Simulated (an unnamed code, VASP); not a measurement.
**TiSe: VASP beside the unnamed code**

One calculation is typed for both programs; each brings its own data sets. How far apart do they land? The two relaxations start from unlike cells of this crystal (the structure described is the unnamed code's start), so only their ends are compared.

Method: plane waves, with VASP 6.6.1 beside it; PBE, in the unnamed code.

## Step 1: The starting structure

The structure is hexagonal, space group P6_3/mmc (No. 194). Conventional cell: a = 3.559 Å, b = 3.559 Å, c = 6.220 Å, α = 90.00°, β = 90.00°, γ = 120.00°. Nearest to Ti lie 6 Se at 2.58 Å. Se has 6 Ti at 2.58 Å nearest. Farther neighbours and most contacts between anions are not listed.

## Step 2: VASP: relaxation of cell and atoms, PBE

The relaxed volume is the usual yardstick between codes: in a stiff, nearly cubic crystal its relative difference is about their pressure difference at one cell divided by the bulk modulus.

Lines of VASP's logs that name or quote its potential files are left out.

Input file INCAR:

```
SYSTEM = TiSe
PREC = Accurate
ENCUT = 500
EDIFF = 1E-07
NELM = 120
ISMEAR = 0
SIGMA = 0.1
LREAL = .FALSE.
ALGO = Normal
GGA = PE
NBANDS = 24
LASPH = .TRUE.
LORBIT = 11
LWAVE = .FALSE.
LCHARG = .FALSE.
ISIF = 3
IBRION = 2
NSW = 80
EDIFFG = -0.005
GGA_COMPAT = .FALSE.
NELMIN = 4
```

Input file POSCAR:

```
TiSe
1.0
    3.4209668778      0.0000000000      0.0000000000
   -1.7104834389      2.9626438579      0.0000000000
    0.0000000000      0.0000000000      6.8152037119
Ti Se
2 2
Direct
    0.0000000000      0.0000000000      0.0000000000
    0.0000000000      0.0000000000      0.5000000000
    0.3333334415      0.6666668830      0.2500000000
    0.6666667207      0.3333334415      0.7500000000
```

Input file KPOINTS:

```
Automatic mesh
0
Gamma
12 12 6
0 0 0
```

Potentials, in the order of the species: Ti_sv and Se (PBE family, release 64).

Started as:

```console
mpirun -np 1 vasp_std
```

Numbers of over 12 decimals in the logs are rounded to 6 here.

The program printed:

```text
[banner, memory and clock lines left out]
running    1 mpi-ranks, on    1 nodes
 distrk:  each k-point on    1 cores,    1 groups
 distr:  one band on    1 cores,    1 groups

 POSCAR found type information on POSCAR TiSe
 POSCAR found :  2 types and       4 ions
 LDA part: xc-table for (Slater+PW92), standard interpolation
 POSCAR, INCAR and KPOINTS ok, starting setup
 FFT: planning ... GRIDC
 FFT: planning ... GRID_SOFT
 FFT: planning ... GRID
 WAVECAR not read
 entering main loop
       N       E                     dE             d eps       ncg     rms          rms(c)
DAV:   1     0.394500790004E+03    0.39450E+03   -0.17373E+04  3648   0.160E+03
DAV:   2     0.157977530976E+02   -0.37870E+03   -0.37048E+03  3776   0.467E+02
DAV:   3    -0.273697347746E+02   -0.43167E+02   -0.42411E+02  6256   0.139E+02
DAV:   4    -0.298758901985E+02   -0.25062E+01   -0.25000E+01  5144   0.290E+01
DAV:   5    -0.300029007173E+02   -0.12701E+00   -0.12698E+00  5120   0.529E+00    0.144E+01
DAV:   6    -0.271426521229E+02    0.28602E+01   -0.22067E+01  4744   0.370E+01    0.412E+00
DAV:   7    -0.270631402837E+02    0.79512E-01   -0.16281E+00  4960   0.108E+01    0.289E+00
DAV:   8    -0.270512084912E+02    0.11932E-01   -0.15601E-01  5040   0.270E+00    0.553E-01
DAV:   9    -0.270489990177E+02    0.22095E-02   -0.29015E-02  4896   0.145E+00    0.235E-01
DAV:  10    -0.270494704193E+02   -0.47140E-03   -0.16223E-03  4960   0.321E-01    0.522E-02
DAV:  11    -0.270494742538E+02   -0.38345E-05   -0.17254E-04  5128   0.954E-02    0.199E-02
DAV:  12    -0.270494699315E+02    0.43224E-05   -0.14120E-05  4840   0.277E-02    0.439E-03
DAV:  13    -0.270494693657E+02    0.56579E-06   -0.10896E-06  4560   0.110E-02    0.224E-03
DAV:  14    -0.270494693333E+02    0.32403E-07   -0.16878E-07  3416   0.339E-03
   1 F= -.27049469E+02 E0= -.27042557E+02  d E =-.270495E+02
[...]
2 F= -.27049490E+02 E0= -.27042603E+02  d E =-.210120E-04
[...]
3 F= -.27049491E+02 E0= -.27042611E+02  d E =-.211845E-04
 curvature:  -0.45 expect dE=-0.820E-05 dE for cont linesearch -0.120E-06
 trial: gam= 0.55328 g(F)=  0.335E-42 g(S)=  0.182E-04 ort =-0.321E-05 (trialstep = 0.106E+01)
 search vector abs. value=  0.265E-04
 bond charge predicted
       N       E                     dE             d eps       ncg     rms          rms(c)
DAV:   1    -0.270496991987E+02   -0.20860E-03   -0.58892E-03  4888   0.872E-01    0.116E-01
DAV:   2    -0.270495225491E+02    0.17665E-03   -0.12145E-03  4672   0.333E-01    0.365E-02
DAV:   3    -0.270494937700E+02    0.28779E-04   -0.12070E-04  5216   0.646E-02    0.143E-02
DAV:   4    -0.270494923211E+02    0.14488E-05   -0.31052E-05  6240   0.333E-02    0.863E-03
DAV:   5    -0.270494952820E+02   -0.29609E-05   -0.36813E-06  4688   0.146E-02    0.208E-03
DAV:   6    -0.270494958256E+02   -0.54363E-06   -0.22430E-06  5960   0.648E-03    0.183E-03
DAV:   7    -0.270494958003E+02    0.25387E-07   -0.11565E-07  2768   0.259E-03
   4 F= -.27049496E+02 E0= -.27042645E+02  d E =-.528247E-05
 trial-energy change:   -0.000005  1 .order   -0.000004   -0.000017    0.000009
 step:   0.7508(harm=  0.7011)  dis= 0.00000  next Energy=   -27.049497 (dE=-0.653E-05)
 reached required accuracy - stopping structural energy minimisation
```

From OUTCAR (step 2):

```text
ion  position               nearest neighbor table
   1  0.000  0.000  0.000-   4 2.61   3 2.61   3 2.61   4 2.61   4 2.61   3 2.61
   2  0.000  0.000  0.500-   4 2.61   3 2.61   3 2.61   4 2.61   4 2.61   3 2.61
   3  0.333  0.667  0.250-   1 2.61   2 2.61   1 2.61   2 2.61   1 2.61   2 2.61
   4  0.667  0.333  0.750-   1 2.61   2 2.61   1 2.61   2 2.61   1 2.61   2 2.61

  LATTYP: Found a hexagonal cell.
 ALAT       =     3.4209668778
 C/A-ratio  =     1.9921864068

 Subroutine GETGRP returns: Found 24 space group operations
 (whereof 12 operations were pure point group operations)

The static configuration has the point symmetry D_3d.
 The point group associated with its full space group is D_6h.

 Found     76 irreducible k-points:

   k-points           NKPTS =     76   k-points in BZ     NKDIM =     76   number of bands    NBANDS=     24

   dimension x,y,z NGX =    28 NGY =   28 NGZ =   50
   dimension x,y,z NGXF=    56 NGYF=   56 NGZF=  100

   ENCUT  =  500.0 eV  36.75 Ry    6.06 a.u.   6.24  6.24 12.43*2*pi/ulx,y,z

   NELECT =      36.0000    total number of electrons

 k-points in reciprocal lattice and weights: Automatic mesh
   0.00000000  0.00000000  0.00000000       0.001
   0.08333333  0.00000000  0.00000000       0.007
   0.16666667  0.00000000  0.00000000       0.007
   0.25000000  0.00000000  0.00000000       0.007
   0.33333333  0.00000000  0.00000000       0.007
   0.41666667  0.00000000  0.00000000       0.007
   0.50000000  0.00000000  0.00000000       0.003
   0.08333333  0.08333333  0.00000000       0.007
   0.16666667  0.08333333  0.00000000       0.014
[...]
0.33333333  0.25000000  0.50000000       0.014
   0.33333333  0.33333333  0.50000000       0.002

 average (electrostatic) potential at core
       1 -72.8741       2 -72.8741       3 -50.8873       4 -50.8873

 E-fermi :   8.5601

 k-point     1 :       0.0000    0.0000    0.0000
  band No.  band energies     occupation
    ...
     17       7.6093      2.00000
     18       8.3573      1.99587
     19       8.3573      1.99587
     20       8.5746      0.83733
     21       8.5746      0.83733
     22       9.5895      0.00000
     23       9.5895      0.00000
     24       9.8701      0.00000

 k-point     2 :       0.0833    0.0000    0.0000
  band No.  band energies     occupation
    ...
     15       6.4595      2.00000
     16       6.9962      2.00000
     17       7.2255      2.00000
     18       8.4383      1.91482
     19       8.4779      1.75462
     20       8.7754      0.00233
     21       8.9625      0.00000
     22       9.5708      0.00000
     23       9.6502      0.00000
     24       9.8933      0.00000

 k-point     3 :       0.1667    0.0000    0.0000
  band No.  band energies     occupation
    ...
     14       5.2252      2.00000
     15       5.2897      2.00000
     16       6.6781      2.00000
     17       6.9519      2.00000
     18       8.5560      1.04547
     19       8.6647      0.13891
     20       8.9334      0.00000
     21       9.4977      0.00000
     22       9.5294      0.00000
     23       9.9149      0.00000
    ...

  Total        0.0101962      0.0101962     -0.0030092      0.0000000      0.0000000      0.0000000
  in kB        0.2365674      0.2365674     -0.0698187      0.0000000      0.0000000      0.0000000
  external PRESSURE =       0.1344387 kB  Pullay stress =       0.0000000 kB

  energy-cutoff  :      500.00
  volume of cell :       69.05
      direct lattice vectors                 reciprocal lattice vectors
     3.418851207 -0.000000000  0.000000000     0.292495911  0.168872614  0.000000000
    -1.709425604  2.960811634 -0.000000000    -0.000000000  0.337745228  0.000000000
     0.000000000 -0.000000000  6.821844940    -0.000000000  0.000000000  0.146587911

 POSITION                                       TOTAL-FORCE (eV/Angst)
 -----------------------------------------------------------------------------------
     -1.70943      2.96081      6.82184        -0.000000     -0.000000     -0.000000
     -1.70943      2.96081      3.41092        -0.000000     -0.000000     -0.000000
      0.00000      1.97388      1.70546         0.000000      0.000000      0.000000
      1.70943      0.98694      5.11638        -0.000000     -0.000000      0.000000
 -----------------------------------------------------------------------------------
    total drift:                                0.000000     -0.000278      0.000000

  FREE ENERGIE OF THE ION-ELECTRON SYSTEM (eV)
  ---------------------------------------------------
  free  energy   TOTEN  =       -27.0494958003 eV

  energy  without entropy=      -27.0357937205  energy(sigma->0) =      -27.04264476

 reached required accuracy - stopping structural energy minimisation

 total charge
# of ion       s       p       d       tot
------------------------------------------
    1        2.140   6.104   1.999  10.243
    2        2.140   6.104   1.999  10.243
    3        1.432   2.449   0.079   3.960
    4        1.432   2.449   0.079   3.960
--------------------------------------------------
tot          7.145  17.106   4.155  28.406

[... 3 further parts left out ...]
```

This run has no spin polarisation, so a moment on Ti, if there is one, isn't seen. The run keeps the 24 symmetry operations of its start, so it cannot find a distortion of lower symmetry.

## Step 3: unnamed code: relaxation of cell and atoms, PBE

The unnamed code runs on its default PAW (the set named soft_2) files.

Its own start cell and the same functional, mesh and smearing now go to the unnamed code, which takes its cutoff from its data sets.

Input file input.yaml:

```yaml
crystal:
  lattice:
    - [3.559, 0.0, 0.0]
    - [-1.7795, 3.0821844121, 0.0]
    - [0.0, 0.0, 6.22]
  atoms:
    - { symbol: Ti, position: [0.0, 0.0, 0.0] }
    - { symbol: Ti, position: [0.0, 0.0, 0.5] }
    - { symbol: Se, position: [0.3333333333, 0.6666666667, 0.25] }
    - { symbol: Se, position: [0.6666666667, 0.3333333333, 0.75] }
kpoints:
  mp_grid: { grid: [12, 12, 6] }
hamiltonian:
  xc: pbe
scf:
  occupations: { method: gaussian, width: 0.1 }
output:
  forces: true
  stress: true
  eigenvalues: true
relax:
  adjacent_minimum: "off"
  f_tol: 0.005
  max_steps: 60
  cell: { stress_tol: 0.03 }
```

Started as:

```console
dft run input.yaml --threads 4 --pin off --max-ram 8192MiB --backend cpu --events-out ev --progress --plain --runs-dir out
```

The program printed:

```text
Engine: dft, aarch64-unknown-linux-gnu
Pseudopotentials: kind: paw
Pseudopotential: Ti, paw, valence charge 12, recommended cutoff 420 eV (normal), Ti.paw
Pseudopotential: Se, paw, valence charge 16, recommended cutoff 420 eV (normal), Se.paw
Functional definition: PBE
  parameter kappa = 0.804
  parameter beta = 0.066725
  exchange = pbe_x(kappa = kappa, mu = beta*pi^2/3)
  correlation = pbe_c(beta = beta)
Crystal: 4 atoms, lattice volume = 68.230 Å³
Basis set: ecut = 420 eV, 1299 PW (Γ), exchange–correlation on 48×48×90 points (8 copies of the dense FFT grid, shifted against one another)
Bands: 34, of which v1, the nominal top of the filled ones, is band 28 counted from 1 (27 counted from 0)
Symmetry: 24 space group operations
Space group: P63/mmc (ITA 194), of the structure as read, at distance tolerance 4.1e-5 Å
k-points: 76 of 864
Non-local potential: Ti, projectors of the file, l = 0: 3, l = 1: 2, l = 2: 3, l = 3: 1
Non-local potential: Se, projectors of the file, l = 0: 2, l = 1: 2, l = 2: 3, l = 3: 1
PAW form: soft (Blöchl's): semilocal exchange-correlation on the pseudo side does not see the compensation charge
PAW one-centre angular grid: Ti, 590 points (default); XC on 64 Gauss nodes
PAW one-centre angular grid: Se, 590 points (default); XC on 64 Gauss nodes
Initial density: superposition of atomic densities (neutral atoms: chi_scale 0, normalization atom), corrected by the library's trained network
Initial wavefunctions: pseudopotential atomic-orbital guess
Functional: x = pbe(κ = 0.804, μ = 0.219515), c = pbe(β = 0.066725)
SCF iter   1: F=—  HF=-15941.637062 eV  |F-HF|=—  |Δ(HF+E_count)|=         —  Δρ=2.51e-3  dr2=2.39e-3  ethr=1.77e-3  ⟨swp⟩=5.2  Hψ=9581  notcnv=0
preconditioner: auto → Kerker (q_TF=auto, 2.640 Å⁻¹)  [metal: Δε(μ)=0.008 eV  Ē_g=7.281 eV  σ=0.100 eV  W_gap=0.05  n_scr=22 (ndim 8)  ℏωp=20.1 eV  f_vac=0.000  D(μ)=3.88/eV (n_scr^D=36)]
SCF iter   2: F=—  HF=-15941.636719 eV  |F-HF|=—  |Δ(HF+E_count)|=   3.43e-4  Δρ=1.43e-3  dr2=8.03e-4  ethr=4.26e-6  ⟨swp⟩=2.3  Hψ=4929  notcnv=0
SCF iter   3: F=—  HF=-15941.636867 eV  |F-HF|=—  |Δ(HF+E_count)|=   1.48e-4  Δρ=3.26e-4  dr2=8.04e-5  ethr=1.43e-6  ⟨swp⟩=2.0  Hψ=4478  notcnv=0
SCF iter   4: F=—  HF=-15941.636860 eV  |F-HF|=—  |Δ(HF+E_count)|=   7.14e-6  Δρ=1.54e-4  dr2=2.23e-5  ethr=1.44e-7  ⟨swp⟩=2.0  Hψ=4454  notcnv=0
SCF iter   5: F=—  HF=-15941.636860 eV  |F-HF|=—  |Δ(HF+E_count)|=   5.29e-7  Δρ=5.53e-5  dr2=2.09e-6  ethr=3.98e-8  ⟨swp⟩=2.1  Hψ=3004  notcnv=0
SCF iter   6: F=—  HF=-15941.636861 eV  |F-HF|=—  |Δ(HF+E_count)|=   5.09e-7  Δρ=1.61e-5  dr2=1.73e-7  ethr=3.74e-9  ⟨swp⟩=2.0  Hψ=4467  notcnv=0
SCF iter   7: F=-15941.636861 eV  HF=-15941.636861 eV  |F-HF|=1.97e-9  |Δ(HF+E_count)|=   7.80e-8  Δρ=4.28e-6  dr2=1.03e-8  ethr=1.79e-10  ⟨swp⟩=6.0  Hψ=9279  notcnv=0
SCF 1 converged in 7 iterations: F = -15941.636861 eV  dr2 = 1.03e-8
  greatest PAW one-centre occupation: 1.000 electrons in one spin orbital (limit 2), on the Se atom at site 3 (counted from 0), in its partial waves of l = 2
relax step   1: F+E_penalty+E_count = -15941.63686087 eV  Δ(F+E_penalty+E_count) = +0.000e0 eV  max|allowed force component| = 1.966e-17 eV/Å  Δτ_max = 0.0000 Å  P = +4.539 GPa  Ω = 68.230 Å³  (7 SCF iters, dr2 threshold 1.00e-7 eV, accepted)
[...]
relax step   7: F+E_penalty+E_count = -15941.87882882 eV  Δ(F+E_penalty+E_count) = -2.075e-5 eV  max|allowed force component| = 1.793e-17 eV/Å  Δτ_max = 0.0000 Å  P = +0.004 GPa  Ω = 68.966 Å³  energy of the carried Pulay correction = -2.469e-6 eV  (6 SCF iters, dr2 threshold 5.32e-8 eV, accepted)
[...]
relax step   8: F+E_penalty+E_count = -15941.87883183 eV  Δ(F+E_penalty+E_count) = -3.015e-6 eV  max|allowed force component| = 1.272e-17 eV/Å  Δτ_max = 0.0000 Å  P = +0.003 GPa  Ω = 68.966 Å³  stress off target by 3.84e-3 GPa  SCF on the basis re-selected at this cell (its energy is not comparable with the rows above)  (8 SCF iters)
basis re-selected at this cell: Δ(F+E_penalty+E_count) = -3.015e-6 eV, ΔP = -0.000 GPa vs the last step (what re-selecting the basis moved, of the pressure what is left beyond the Pulay correction that the steps carried, after the strain that the cell walked since its last selection, with what the two solves' SCF thresholds leave and, on support functions, any second-order correction that the steps lacked; it is no m [...]
SCF converged after 8 iterations
Free energy (F): -15941.878832 eV
Harris-Foulkes:  -15941.878832 eV  (|F-HF|=3.64e-12)
Internal energy: -15941.865165 eV  (E = F + TS)
E sigma→0 (E₀):  -15941.871998 eV
Entropy (-TS):   -0.013667 eV (-3.417 meV/atom)
Fermi energy:    14.401343 eV
--- Per-component energies (eV) ---
  E_band       = -918.441850
  E_kinetic    = 788.199069
  E_local      = -5706.347946  (includes V_loc(G=0)·N_el)
  E_nonlocal   = -1172.660858
  E_hartree    = 2761.799089
  E_xc         = -406.710056
  E_vxc        = -445.106400  (∫ρ·V_xc dr)
  E_paw        = -5919.544157  (= ΣΔE_a)
  E_vpaw       = 93.877084  (= ΣTr[D̂ρ^β])
  E_aug_tail   = -0.000979  (compensation charges beyond the density's cutoff)
  E_ewald      = -6286.599328
  E_smearing   = -0.013667  (= −TS)
  E_closure    = -0.000000  (closes the sum)
  Σ components = -15941.878832   (vs F -15941.878832, Δ=0.00e0)
--- Forces (eV/Å), atoms counted from 1 ---
  atom   1  Ti    -0.00000000     0.00000000     0.00000000
  atom   2  Ti    -0.00000000     0.00000000     0.00000000
  atom   3  Se     0.00000000    -0.00000000     0.00000000
  atom   4  Se     0.00000000     0.00000000     0.00000000
  max |Σ_I F_I| component: 4.63e-18 eV/Å
--- Stress (GPa, compression-positive) ---
        0.003837       0.000000       0.000000
        0.000000       0.003837       0.000000
        0.000000       0.000000       0.002624
  P = ⅓ Tr σ = 0.0034 GPa (0.034 kbar)
--- Band table (eV; the first three rows and the last of 76) ---
  k-point 0: bands = [... 24 lower, 12.4397, 13.4438, 13.4438, 14.1983, 14.1983, 14.4162, 14.4162, 15.4351, ... 2 higher]
  k-point 1: bands = [... 24 lower, 12.9636, 12.9974, 12.9974, 14.4602, 14.4602, 14.6297, 14.6297, 15.4663, ... 2 higher]
  k-point 2: bands = [... 24 lower, 12.3935, 12.3935, 13.6716, 14.5832, 14.5832, 14.8771, 14.8771, 14.9679, ... 2 higher]
  k-point 75: bands = [... 24 lower, 9.6611, 9.6611, 13.9529, 13.9529, 15.6770, 15.6770, 15.7965, 15.7965, ... 2 higher]
--- Relaxed structure (6 steps of the walk, 6 accepted, 2 SCFs on fresh bases) ---
  F+E_penalty+E_count = -15941.87883183 eV   max|allowed force component| = 1.272e-17 eV/Å   (the final SCF, on the basis selected at the relaxed cell)
  cell:  # Å, volume = 68.9662 Å³
    - [3.417427, 0, 0.0]
    - [-1.708714, 2.959579, 0.0]
    - [0.0, 0.0, 6.818786]
  atoms:
    - { symbol: Ti, position: [0, 0, 0] }
    - { symbol: Ti, position: [0, 0, 0.5] }
    - { symbol: Se, position: [0.333333, 0.666667, 0.25] }
    - { symbol: Se, position: [0.666667, 0.333333, 0.750000] }
```

Run time: 21 s. Hardware: 4 threads of Arm Neoverse V1, shared host; peak memory 0.49 GiB.

## Step 4: Comparison

Known differences besides the potentials themselves: the data sets hold 56 valence electrons in the unnamed code (on its default PAW (the set named soft_2) files) and 36 in VASP; the cutoff is 420 eV in the unnamed code and 500 eV in VASP; the unnamed code adds a Pulay correction to the stress that steers its cell, VASP none. Total energies have different zeros and are not compared.

Both answers:

```csv
quantity,unnamed code,VASP,difference
volume (Å³),68.97,69.05,-0.13 %
"edge a after relaxation, in the typed setting (Å)",3.417,3.419,-0.04 %
"edge c after relaxation, in the typed setting (Å)",6.819,6.822,-0.04 %
```

## Step 5: Outcome

```
difference in volume (relaxation of cell and atoms, PBE) : -0.13 %
```

In words: The difference in volume is -0.13 % (relaxation of cell and atoms, PBE), within the 1.2 % picked in this series as the mark of a large difference, as far as the stopping tolerances let one tell. The data sets hold unlike numbers of valence electrons (56 in the unnamed code and 36 in VASP), so part of the differences may come from the potentials. Such differences can come from data sets, numerical settings and the points named under the comparisons, not from the functional's error against experiment.

[Lines on the potential files, build, host, timing and source positions are cut from VASP's logs without a mark.]

[Logs are printed without paths, hosts, clocks, repeated set-up lines and the standing remarks that a program may print on its own settings, such as how far it seeks lower states.]

[Hosts, paths, dates, database ids (printed as entryN), source tags and the programs' standing remarks are cut or masked in the printed files.]

[VASP runs that did not converge can be left out without a line of their own.]
